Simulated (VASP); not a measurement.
# YHSe (P-6m2) in VASP: further runs, part 2 of 2

VASP 6.6.1.

## Step 3: Single point, LDA

Input file INCAR:

```
SYSTEM = YHSe
PREC = Accurate
ENCUT = 520
EDIFF = 1E-6
ISMEAR = 0
SIGMA = 0.01
LREAL = .False.
LASPH = .True.
NELM = 100
ALGO = Normal
ISIF = 2
LWAVE = .False.
LCHARG = .True.
LELF = .True.
LVHAR = .True.
NBANDS = 16
```

Input file KPOINTS:

```
regular mesh
0
Gamma
  3 3 3
  0 0 0
```

Input file POSCAR:

```
YHSe
1.0
    3.8409310000      0.0000000000      0.0000000000
   -1.9204655000      3.3263438202      0.0000000000
    0.0000000000      0.0000000000      3.9155500000
Y H Se
1 1 1
Direct
    0.0000000000      0.0000000000      0.0000000000
    0.3333333333      0.6666666667      0.0000000000
    0.6666666667      0.3333333333      0.5000000000
```

Potentials or basis: VASP PAW LDA potentials, release 64 (Y_sv, H, Se).

The run is started by

```bash
$ cat potpaw_LDA.64/Y_sv/POTCAR potpaw_LDA.64/H/POTCAR potpaw_LDA.64/Se/POTCAR > POTCAR
$ mpirun -np 1 vasp_std > vasp.out
```

OUTCAR:

```text
SYSTEM = YHSe
   PREC = Accurate
   ENCUT = 520
   EDIFF = 1E-6
   ISMEAR = 0
   LREAL = .False.
   LASPH = .True.
   NELM = 100
   ISIF = 2

 ion  position               nearest neighbor table
   1  0.000  0.000  0.000-   2 2.22   2 2.22   2 2.22   3 2.96   3 2.96   3 2.96   3 2.96   3 2.96
                             3 2.96
   2  0.333  0.667  0.000-   1 2.22   1 2.22   1 2.22
   3  0.667  0.333  0.500-   1 2.96   1 2.96   1 2.96   1 2.96   1 2.96   1 2.96

  LATTYP: Found a hexagonal cell.
 ALAT       =     3.8409310000
 C/A-ratio  =     1.0194273211

  Lattice vectors:

 A1 = (   3.8409310000,   0.0000000000,   0.0000000000)
 A2 = (  -1.9204655000,   3.3263438202,   0.0000000000)
 A3 = (   0.0000000000,   0.0000000000,   3.9155500000)

Analysis of symmetry for initial positions (statically):
=====================================================================
 Subroutine PRICEL returns:
 Original cell was already a primitive cell.

 Routine SETGRP: Setting up the symmetry group for a
 hexagonal supercell.

 Subroutine GETGRP returns: Found 12 space group operations
 (whereof 12 operations were pure point group operations)
[... 150 lines left out ...]
 val. band max:        3.6566706399   @ k =   0.0000   0.0000   0.3333
 cond. band min:       5.2729037050   @ k =   0.0000   0.0000   0.0000
 fundamental gap:      1.6162330651
 Fermi energy:         3.7623047753

 k-point     1 :       0.0000    0.0000    0.0000
  band No.  band energies     occupation
      1     -38.0102      2.00000
      2     -18.1275      2.00000
      3     -18.0247      2.00000
      4     -18.0247      2.00000
      5      -9.2449      2.00000
      6       0.3525      2.00000
[... 91 lines left out ...]
      3     -18.2161      2.00000
      4     -18.1937      2.00000
      5      -8.2408      2.00000
      6      -0.2362      2.00000
[... 8 lines left out ...]
     15      10.9230      0.00000
     16      12.6808      0.00000

------------------------ aborting loop because EDIFF is reached ----------------------------------------

  FORCE on cell =-STRESS in cart. coord.  units (eV):
  Direction    XX          YY          ZZ          XY          YZ          ZX
  --------------------------------------------------------------------------------------
  -------------------------------------------------------------------------------------
  Total       -1.3548974     -1.3548974     -1.7627481      0.0000000     -0.0000000      0.0000000
  in kB      -43.3930896    -43.3930896    -56.4552600      0.0000000     -0.0000000      0.0000000
  external PRESSURE =     -47.7471464 kB  Pullay stress =       0.0000000 kB

 VOLUME and BASIS-vectors are now :
 -----------------------------------------------------------------------------
  energy-cutoff  :      520.00
  volume of cell :       50.03
      direct lattice vectors                 reciprocal lattice vectors
     3.840931000  0.000000000  0.000000000     0.260353544  0.150315189  0.000000000
    -1.920465500  3.326343820  0.000000000     0.000000000  0.300630378  0.000000000
     0.000000000  0.000000000  3.915550000     0.000000000  0.000000000  0.255391963

 POSITION                                       TOTAL-FORCE (eV/Angst)
 -----------------------------------------------------------------------------------
      0.00000      0.00000      0.00000        -0.000000     -0.000000      0.000000
     -0.00000      2.21756      0.00000        -0.000000      0.000000      0.000000
      1.92047      1.10878      1.95778         0.000000      0.000000      0.000000
 -----------------------------------------------------------------------------------
    total drift:                               -0.000000      0.000000      0.000000

  FREE ENERGIE OF THE ION-ELECTRON SYSTEM (eV)
  ---------------------------------------------------
  free  energy   TOTEN  =       -19.1215458704 eV

  energy  without entropy=      -19.1215458704  energy(sigma->0) =      -19.12154587
```

OSZICAR:

```text
N       E                     dE             d eps       ncg     rms          rms(c)
DAV:   1     0.554438812484E+02    0.55444E+02   -0.88973E+03   192   0.106E+03
DAV:   2    -0.170645679568E+02   -0.72508E+02   -0.69962E+02   232   0.211E+02
DAV:   3    -0.203328282217E+02   -0.32683E+01   -0.32547E+01   280   0.339E+01
DAV:   4    -0.203912330787E+02   -0.58405E-01   -0.58357E-01   240   0.451E+00
DAV:   5    -0.203919053951E+02   -0.67232E-03   -0.67231E-03   256   0.425E-01    0.282E+01
DAV:   6    -0.193022896599E+02    0.10896E+01   -0.12628E+00   248   0.664E+00    0.206E+01
DAV:   7    -0.191597032816E+02    0.14259E+00   -0.10586E+00   264   0.594E+00    0.516E+00
DAV:   8    -0.191250615098E+02    0.34642E-01   -0.27849E-01   240   0.309E+00    0.342E-01
DAV:   9    -0.191216839420E+02    0.33776E-02   -0.19801E-02   224   0.838E-01    0.209E-01
DAV:  10    -0.191215899113E+02    0.94031E-04   -0.14666E-03   280   0.259E-01    0.220E-01
DAV:  11    -0.191215573502E+02    0.32561E-04   -0.12401E-04   224   0.847E-02    0.405E-02
DAV:  12    -0.191215466146E+02    0.10736E-04   -0.57569E-05   256   0.436E-02    0.153E-02
DAV:  13    -0.191215458704E+02    0.74412E-06   -0.33610E-06   240   0.129E-02
   1 F= -.19121546E+02 E0= -.19121546E+02  d E =-.144556E-51
```

Run time: 7.1 s. Hardware: 1 thread of Intel Xeon 6455B, shared host; peak memory 0.16 GiB.

What came out:

```yaml
Free_energy: -19.1215 eV
Pressure: -4.8 GPa
Band_gap_on_the_k_mesh: 1.62 eV, indirect (least direct gap 2.16 eV)
```

Stress tensor (GPa, compression positive):
```
-4.34  0.00  0.00
 0.00 -4.34  0.00
 0.00  0.00 -5.65
```

Caveat: the k points lie up to 0.63 Å⁻¹ apart. A k mesh can miss the band edges.

## Step 4: Single point, r2SCAN

POSCAR is that of step 3.

Input file INCAR.step1:

```
PREC = Accurate
ENCUT = 520
ISMEAR = 0
SIGMA = 0.01
LREAL = False
LASPH = True
NELM = 60
NBANDS = 16
GGA = PE
ALGO = Normal
EDIFF = 1E-4
LWAVE = True
LCHARG = False
```

Input file INCAR.step2:

```
PREC = Accurate
ENCUT = 520
EDIFF = 1E-7
ISMEAR = 0
SIGMA = 0.01
LREAL = False
LASPH = True
NELM = 60
ALGO = Normal
ISIF = 2
LWAVE = False
LCHARG = True
METAGGA = R2SCAN
LMIXTAU = True
LELF = True
LVHAR = True
NBANDS = 16
ISTART = 1
```

Input file KPOINTS:

```
regular mesh
0
Gamma
  3 3 3
```

Potentials or basis: VASP PAW PBE potentials, release 64 (Y_sv, H, Se).

The run is started by

```bash
$ cat potpaw_PBE.64/Y_sv/POTCAR potpaw_PBE.64/H/POTCAR potpaw_PBE.64/Se/POTCAR > POTCAR
$ cp INCAR.step1 INCAR
$ mpirun -np 1 vasp_std > vasp.out
$ cp INCAR.step2 INCAR
$ mpirun -np 1 vasp_std > vasp.out
```

It took 39 s on 1 thread of Intel Xeon 6455B, shared host; peak memory 0.19 GiB.

Results (log left out):

- Free energy: -42.9597 eV
- Pressure: 0.6 GPa
- Band gap on the k mesh: 2.31 eV, indirect (least direct gap 2.77 eV)

Stress tensor (GPa, compression positive):
```
0.74 0.00 0.00
0.00 0.74 0.00
0.00 0.00 0.37
```

Levels at points of the mesh, in eV from the valence-band top:
| k point | band 5 | band 6 | band 7 | band 8 | band 9 | band 10 | band 11 | band 12 | band 13 | band 14 |
| --- | --- | --- | --- | --- | --- | --- | --- | --- | --- | --- |
| (0.00, 0.00, 0.00) | -13.22 | -3.25 | -1.35 | -1.14 | -1.14 | 2.31 | 4.59 | 4.59 | 4.81 | 4.81 |

Caveat: the k points lie up to 0.63 Å⁻¹ apart; the PAW data sets were made with another functional, which shifts forces and pressure a little. r2SCAN opens gaps a little over a GGA but as a rule still falls short of measured ones.

## Step 5: Overview

```tsv
level	potentials or basis	gap on the mesh (eV)	pressure (GPa)
BLYP	VASP PAW PBE potentials, release 64 (Y_sv, H, Se)	2.02	5.1
LDA	VASP PAW LDA potentials, release 64 (Y_sv, H, Se)	1.62	-4.8
r2SCAN	VASP PAW PBE potentials, release 64 (Y_sv, H, Se)	2.31	0.6
```

Alike in all rows: task single point; no spin polarisation; cell as given; k mesh 3 × 3 × 3; cutoff (eV) 520; smearing gaussian 0.01 eV.

Caveats: all runs use coarse meshes; the PAW data sets were made with another functional, which shifts forces and pressure a little (some runs).

Total energies depend on the potentials used, so only differences within one code and one set of settings carry meaning.
